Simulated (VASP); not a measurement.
Here is a VASP 6.6.1 calculation.

INCAR

```
  ALGO = Normal
  DIPOL = 0.5 0.5 0.500
  EDIFF = 1E-6
  EDIFFG = -0.02
  ENCUT = 520
  GGA = BF
  IBRION = 2
  IDIPOL = 3
  ISIF = 2
  ISMEAR = 0
  LASPH = T
  LCHARG = F
  LDIPOL = T
  LREAL = F
  LUSE_VDW = T
  LWAVE = F
  NELM = 60
  NSW = 60
  PREC = Accurate
  SIGMA = 0.05
  ZAB_VDW = -1.8867
```

KPOINTS

```
k-points
0
Gamma
  6 6 1
```

File POSCAR:

```
Li3Mg
1.0
    4.3034419567      0.0000000000      0.0000000000
    0.0000000000      4.3034419567      0.0000000000
    0.0000000000      0.0000000000     25.7586048918
Li Mg
9 3
Selective dynamics
Direct
    0.5000000000      0.0000000000      0.2911648372  F F F
    0.0000000000      0.5000000000      0.2911648372  F F F
    0.5000000000      0.5000000000      0.3746989023  F F F
    0.5000000000      0.0000000000      0.4582329674  F F F
    0.0000000000      0.5000000000      0.4582329674  F F F
    0.5000000000      0.5000000000      0.5417670326  T T T
    0.5000000000      0.0000000000      0.6253010977  T T T
    0.0000000000      0.5000000000      0.6253010977  T T T
    0.5000000000      0.5000000000      0.7088351628  T T T
    0.0000000000      0.0000000000      0.3746989023  F F F
    0.0000000000      0.0000000000      0.5417670326  T T T
    0.0000000000      0.0000000000      0.7088351628  T T T
```

Potentials or basis: VASP PAW PBE potentials, release 64 (Li_sv, Mg).

The run is started by

```bash
$ cat potpaw_PBE.64/Li_sv/POTCAR potpaw_PBE.64/Mg/POTCAR > POTCAR
$ mpirun -np 1 vasp_std > vasp.out
```

**Question.** What does it give for the energy gained by relaxing?

**Answer.** 0.8 meV/atom.

**Question.** What does it give for the band gap on the k mesh?

**Answer.** None (metal or under the smearing width).

Step by step:
| step | energy change (eV) | largest force (eV/Å) | pressure (GPa) |
| --- | --- | --- | --- |
| 1 | 0.0000 | 0.1032 | -0.29 |
| 2 | -0.0015 | 0.0935 | -0.29 |
| 3 | -0.0049 | 0.0839 | -0.28 |
| 4 | -0.0066 | 0.0832 | -0.27 |
| 5 | -0.0068 | 0.0830 | -0.27 |
| 6 | -0.0075 | 0.0833 | -0.27 |
| 7 | -0.0084 | 0.0841 | -0.28 |
| 8 | -0.0084 | 0.0853 | -0.28 |
| 9 | -0.0084 | 0.0859 | -0.28 |
| 10 | -0.0088 | 0.0860 | -0.28 |
| 11 | -0.0092 | 0.0832 | -0.30 |
| 12 | -0.0094 | 0.0839 | -0.30 |

Caveat: the cutoff is under 1.25 times the usual one of these potentials, so pressure, stress and relaxed cells hold a basis-set (Pulay) error; the PAW data sets were made with another functional, which shifts forces and pressure a little.

Cost: the BEEF-vdW relaxation behind this (12 atoms in its input) needed 35 min (wall time) on one MPI rank of Intel Xeon 6975P-C (Granite Rapids). The host was shared with other jobs, which can slow a run.
